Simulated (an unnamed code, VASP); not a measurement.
# Cross-check of HgSe (Tiemannite) between VASP and the unnamed code, part 2 of 2

Wanted: the spread between two codes on one cell, functional and k mesh.

VASP 6.6.1 and the unnamed code.

So far: Set-up; VASP: relaxation of cell and atoms, PBEsol, spin-orbit coupling.

### Step 3. The unnamed code: relaxation of cell and atoms, PBEsol, spin-orbit coupling

Level of this step: the unnamed code beside VASP: Kohn-Sham DFT, plane waves, PBEsol, spin-orbit coupling (unnamed code).

The unnamed code runs on its fully relativistic PAW (standard-fr) files.

The same cell, functional, mesh and smearing now go to the unnamed code, which takes its cutoff from its data sets.

input.yaml

```yaml
crystal:
  lattice:
    - [0.0, 3.0721207708, 3.0721207708]
    - [3.0721207708, 0.0, 3.0721207708]
    - [3.0721207708, 3.0721207708, 0.0]
  atoms:
    - { symbol: Hg, position: [0.0, 0.0, 0.0] }
    - { symbol: Se, position: [0.75, 0.75, 0.75] }
hamiltonian:
  xc: pbesol
  pseudopotentials: { kind: paw_fr }
magnetization:
  noncollinear: true
  spin_orbit: true
kpoints:
  mp_grid: { grid: [10, 10, 10] }
scf:
  occupations: { method: methfessel_paxton, width: 0.15 }
relax:
  f_tol: 0.01
  max_steps: 60
  cell: { stress_tol: 0.05 }
output:
  forces: true
  stress: true
```

Launch:

```sh
$ dft run input.yaml --threads 4 --pin off --max-ram 9216MiB --backend cpu --events-out ev --progress --plain --runs-dir out
```

Numbers of over 12 decimals in the logs are rounded to 6 here.

Output:

```text
Engine: dft, x86_64-unknown-linux-gnu
Pseudopotentials: kind: paw_fr
Pseudopotential: Hg, paw_fr, valence charge 20, recommended cutoff 420 eV (normal), Hg.paw#standard-fr
Pseudopotential: Se, paw_fr, valence charge 16, recommended cutoff 420 eV (normal), Se.paw#standard-fr
Functional definition: PBEsol
  exchange = pbesol_x
  correlation = pbesol_c
non-collinear run that drives no moment, with spin-orbit: no starting moment large enough to seed its density (crystal.atoms[].spin), no starting occupations that ask for one, no magnetisation constraint and no magnetic field, so the semilocal B_xc is pinned to zero
Crystal: 2 atoms, lattice volume = 57.989 Å³
Basis set: ecut = 420 eV, 1139 PW (Γ), exchange–correlation on 60×60×60 points (8 copies of the dense FFT grid, shifted against one another)
Bands: 44, of which v1, the nominal top of the filled ones, is band 36 counted from 1 (35 counted from 0)
Symmetry: 24 space group operations + 24 with time reversal
Magnetic group: BNS 216.75 (UNI 1577), of the structure as read, at distance tolerance 3.9e-5 Å
k-points: 47 of 1000 (time reversal used)
Projection manifold: j_resolved (fully-relativistic pseudo-atomic orbitals)
Non-local potential: Hg, projectors of the file, l = 0: 3, l = 1: 4, l = 2: 4, l = 3: 2
Non-local potential: Se, projectors of the file, l = 0: 2, l = 1: 4, l = 2: 6, l = 3: 2
PAW form: soft (Blöchl's): semilocal exchange-correlation on the pseudo side does not see the compensation charge
PAW frozen core: Hg, regenerated for the run's functional, and the local potential with it (the file was generated under x = pbe(κ = 0.804, μ = 0.219515), c = pbe(β = 0.066725))
PAW frozen core: Se, regenerated for the run's functional, and the local potential with it (the file was generated under x = pbe(κ = 0.804, μ = 0.219515), c = pbe(β = 0.066725))
PAW one-centre angular grid: Hg, 590 points (default); XC on 64 Gauss nodes
PAW one-centre angular grid: Se, 590 points (default); XC on 96 Gauss nodes
Initial density: superposition of atomic densities (chi_scale 0.1, normalization cell, long waves kept (reshape's long-wave potential 0.00 eV rms))
Initial wavefunctions: pseudopotential atomic-orbital guess
Functional: x = pbesol(κ = 0.804, μ = 0.123457), c = pbesol(β = 0.046)
SCF iter   1: F=—  HF=-19132.827276 eV  |F-HF|=—  |Δ(HF+E_count)|=         —  Δρ=2.91e-2  dr2=4.60e-1  dr2_m=0.00e0 (ungated)  ethr=3.10e-3  |M|=0.00e0 ∫|m|=0.00e0 μB  |m|>n=0.0e0 m-floor=0.0e0 τ_xc=0.0e0  β_m=0.30  ⟨swp⟩=8.4  Hψ=9958  notcnv=0  defer=4
preconditioner: auto → none  [insulator: Δε(μ)=0.301 eV  Ē_g=11.262 eV  σ=0.150 eV  W_gap=0.57  n_scr=14 (ndim 8)  ℏωp=20.7 eV  f_vac=0.185  D(μ)=0.05/eV (n_scr^D=0)  ε∞_Penn≈4.4]
SCF iter   2: F=—  HF=-19132.682668 eV  |F-HF|=—  |Δ(HF+E_count)|=   1.45e-1  S|Δr|=    0.00e0  Δρ=1.65e-2  dr2=8.48e-2  dr2_m=0.00e0 (ungated)  ethr=1.28e-3  |M|=0.00e0 ∫|m|=0.00e0 μB  |m|>n=0.0e0 m-floor=0.0e0 τ_xc=0.0e0  β_m=0.39  ⟨swp⟩=2.6  Hψ=3287  notcnv=0  defer=155
SCF iter   3: F=—  HF=-19132.659488 eV  |F-HF|=—  |Δ(HF+E_count)|=   2.32e-2  S|Δr|=    0.00e0  Δρ=7.99e-3  dr2=1.78e-2  dr2_m=0.00e0 (ungated)  ethr=2.36e-4  |M|=0.00e0 ∫|m|=0.00e0 μB  |m|>n=0.0e0 m-floor=0.0e0 τ_xc=0.0e0  β_m=0.55  ⟨swp⟩=2.0  Hψ=2117  notcnv=0  defer=155
SCF iter   4: F=—  HF=-19132.655047 eV  |F-HF|=—  |Δ(HF+E_count)|=   4.44e-3  S|Δr|=    0.00e0  Δρ=5.23e-4  dr2=6.54e-5  dr2_m=0.00e0 (ungated)  ethr=4.93e-5  |M|=0.00e0 ∫|m|=0.00e0 μB  |m|>n=0.0e0 m-floor=0.0e0 τ_xc=0.0e0  β_m=0.60  ⟨swp⟩=2.0  Hψ=2980  notcnv=0  defer=155
SCF iter   5: F=—  HF=-19132.655023 eV  |F-HF|=—  |Δ(HF+E_count)|=   2.33e-5  S|Δr|=    0.00e0  Δρ=1.27e-4  dr2=3.47e-6  dr2_m=0.00e0 (ungated)  ethr=1.82e-7  |M|=0.00e0 ∫|m|=0.00e0 μB  |m|>n=0.0e0 m-floor=0.0e0 τ_xc=0.0e0  β_m=0.67  ⟨swp⟩=2.0  Hψ=3513  notcnv=0  defer=155
SCF iter   6: F=—  HF=-19132.655026 eV  |F-HF|=—  |Δ(HF+E_count)|=   2.64e-6  S|Δr|=    0.00e0  Δρ=1.63e-5  dr2=1.16e-7  dr2_m=0.00e0 (ungated)  ethr=9.63e-9  |M|=0.00e0 ∫|m|=0.00e0 μB  |m|>n=0.0e0 m-floor=0.0e0 τ_xc=0.0e0  β_m=0.57  ⟨swp⟩=2.0  Hψ=3243  notcnv=0  defer=155
SCF iter   7: F=-19132.655026 eV  HF=-19132.655026 eV  |F-HF|=2.19e-9  |Δ(HF+E_count)|=   8.01e-8  S|Δr|=    0.00e0  Δρ=6.97e-6  dr2=1.24e-8  dr2_m=0.00e0 (ungated)  ethr=2.78e-10  |M|=0.00e0 ∫|m|=0.00e0 μB  |m|>n=0.0e0 m-floor=0.0e0 τ_xc=0.0e0  ⟨swp⟩=4.0  Hψ=6148  notcnv=0
SCF 1 converged in 7 iterations: F = -19132.655026 eV  dr2 = 1.24e-8
  greatest PAW one-centre occupation: 1.000 electrons in one spin orbital (limit 2), on the Hg atom at site 0 (counted from 0), in its partial waves of l = 0
relax step   1: F+E_penalty+E_count = -19132.65502577 eV  Δ(F+E_penalty+E_count) = +0.000e0 eV  max|allowed force component| = 9.483e-17 eV/Å  Δτ_max = 0.0000 Å  P = -0.838 GPa  Ω = 57.989 Å³  (7 SCF iters, dr2 threshold 1.00e-7 eV, accepted)
[...]
relax step   2: F+E_penalty+E_count = -19132.65740111 eV  Δ(F+E_penalty+E_count) = -2.375e-3 eV  max|allowed force component| = 2.573e-17 eV/Å  Δτ_max = 0.0000 Å  P = +0.332 GPa  Ω = 56.692 Å³  energy of the carried Pulay correction = +2.157e-4 eV  (4 SCF iters, dr2 threshold 2.00e-7 eV, accepted)
[...]
relax step   3: F+E_penalty+E_count = -19132.65769884 eV  Δ(F+E_penalty+E_count) = -2.977e-4 eV  max|allowed force component| = 1.995e-17 eV/Å  Δτ_max = 0.0000 Å  P = -0.012 GPa  Ω = 57.054 Å³  energy of the carried Pulay correction = +1.550e-4 eV  (4 SCF iters, dr2 threshold 2.00e-7 eV, accepted)
[...]
relax step   4: F+E_penalty+E_count = -19132.65754064 eV  Δ(F+E_penalty+E_count) = +1.582e-4 eV  max|allowed force component| = 3.123e-17 eV/Å  Δτ_max = 0.0000 Å  P = -0.010 GPa  Ω = 57.054 Å³  stress off target by 1.02e-2 GPa  SCF on the basis re-selected at this cell (its energy is not comparable with the rows above)  (5 SCF iters)
basis re-selected at this cell: Δ(F+E_penalty+E_count) = +1.582e-4 eV, ΔP = +0.001 GPa vs the last step (what re-selecting the basis moved, of the pressure what is left beyond the Pulay correction that the steps carried, after the strain that the cell walked since its last selection, with what the two solves' SCF thresholds leave and, on support functions, any second-order correction that the steps lacked; it is no m [...]
SCF converged after 5 iterations
Stability not checked: this state was not tested for a lower state beside it, because cold or Methfessel-Paxton smearing, or corrected tetrahedra, fill the levels in a way that the test cannot read (fill_not_monotonic; see scf.lower_state_search)
Magnetization: |M| = 0.0000 μB,  M = (+0.0000, +0.0000, +0.0000) μB
Absolute magnetization: 0.0000 μB (∫|m|)
  site 0: m = (+0.0000, +0.0000, +0.0000) μB, |m| = 0.0000 μB  (R = 1.09 Å)
  site 1: m = (+0.0000, +0.0000, +0.0000) μB, |m| = 0.0000 μB  (R = 1.09 Å)
Free energy (F): -19132.657541 eV
Harris-Foulkes:  -19132.657541 eV  (|F-HF|=2.18e-11)
Internal energy: -19132.657730 eV  (E = F + TS)
E sigma→0 (E₀):  -19132.657588 eV
Entropy (-TS):   0.000189 eV (0.095 meV/atom)
Fermi energy:    8.580311 eV
Step filling:    the computed levels leave a gap of 0.0000 eV = 0.0 smearing widths at the electron count; against every level under it full and every level over it empty, smearing changes F+E_penalty+E_count by +0.015 meV and its σ→0 estimate by -0.032 meV
--- Per-component energies (eV) ---
  E_band       = -890.302178
  E_kinetic    = 721.799539
  E_local      = -5810.445682  (includes V_loc(G=0)·N_el)
  E_nonlocal   = -530.676619
  E_hartree    = 2653.418612
  E_xc         = -321.914284
  E_vxc        = -359.350367  (∫ρ·V_xc dr)
  E_paw        = -11697.972518  (= ΣΔE_a)
  E_vpaw       = -218.466439  (= ΣTr[D̂ρ^β])
  E_aug_tail   = 0.000259  (compensation charges beyond the density's cutoff)
  E_ewald      = -4148.213669
  E_core_change = 1.346630  (= ΣΔE_core)
  E_smearing   = 0.000189  (= −TS)
  E_closure    = 0.000000  (closes the sum)
  Σ components = -19132.657541   (vs F -19132.657541, Δ=0.00e0)
--- Forces (eV/Å), atoms counted from 1 ---
  atom   1  Hg    -0.00000000    -0.00000000     0.00000000
  atom   2  Se     0.00000000     0.00000000    -0.00000000
  max |Σ_I F_I| component: 2.54e-17 eV/Å
--- Stress (GPa, compression-positive) ---
       -0.010175      -0.000000       0.000000
       -0.000000      -0.010175       0.000000
       -0.000000       0.000000      -0.010175
  P = ⅓ Tr σ = -0.0102 GPa (-0.102 kbar)
--- Relaxed structure (3 steps of the walk, 3 accepted, 1 SCFs on fresh bases) ---
  F+E_penalty+E_count = -19132.65754064 eV   max|allowed force component| = 3.123e-17 eV/Å   (the final SCF, on the basis selected at the relaxed cell)
  cell:  # Å, volume = 57.0540 Å³
    - [0, 3.055522, 3.055522]
    - [3.055522, 0, 3.055522]
    - [3.055522, 3.055522, 0]
  atoms:
    - { symbol: Hg, position: [0, 0, 0] }
    - { symbol: Se, position: [0.750000, 0.750000, 0.750000] }
```

Run time: 23 s. Hardware: 4 threads of Intel Xeon Platinum 8559C (Emerald Rapids), shared host; peak memory 0.74 GiB; 86 s of CPU time.

### Step 4. Differences

Known differences besides the PAW data sets themselves: spin-orbit coupling enters by fully relativistic files in the unnamed code and inside the spheres in VASP; both relaxations stop at a tolerance, which leaves soft axes loose, and VASP keeps its plane-wave basis; the data sets hold 36 valence electrons in the unnamed code (fully relativistic PAW (standard-fr) files) and 18 in VASP; the cutoff is 420 eV in the unnamed code and 450 eV in VASP; the unnamed code makes its cores anew for this functional, VASP keeps those of its PBE data sets; the unnamed code adds a Pulay correction to the stress that steers its cell, VASP none. Total energies have different zeros and are not compared.

Compared:

| quantity | unnamed code | VASP | difference |
| --- | --- | --- | --- |
| volume (Å³) | 57.05 | 57.61 | -0.97 % |
| edge a after relaxation, in the typed setting (Å) | 4.321 | 4.335 | -0.32 % |

The walks stopped with -0.01 GPa left in the unnamed code and -0.02 GPa in VASP; each walk ends within a tolerance, so the volume difference is uncertain by about these residues over the bulk modulus, most in soft cells.

### Step 5. Outcome

| Property | Result |
| --- | --- |
| difference in volume (relaxation of cell and atoms, PBEsol, spin-orbit coupling) | -0.97 % |

The difference in volume is -0.97 % (relaxation of cell and atoms, PBEsol, spin-orbit coupling), within the 1.2 % picked in this series as the mark of a large difference, as far as the stopping tolerances let one tell. Differences of this kind measure data sets and numerical settings, not the functional's error against experiment.

[Lines on the potential files, build, host, timing and source positions are cut from VASP's logs without a mark.]

[Logs are printed without paths, hosts, clocks, repeated set-up lines and the standing remarks that a program may print on its own settings, such as how far it seeks lower states.]

[Hosts, paths, dates, database ids (printed as entryN), source tags and the programs' standing remarks are cut or masked in the printed files.]
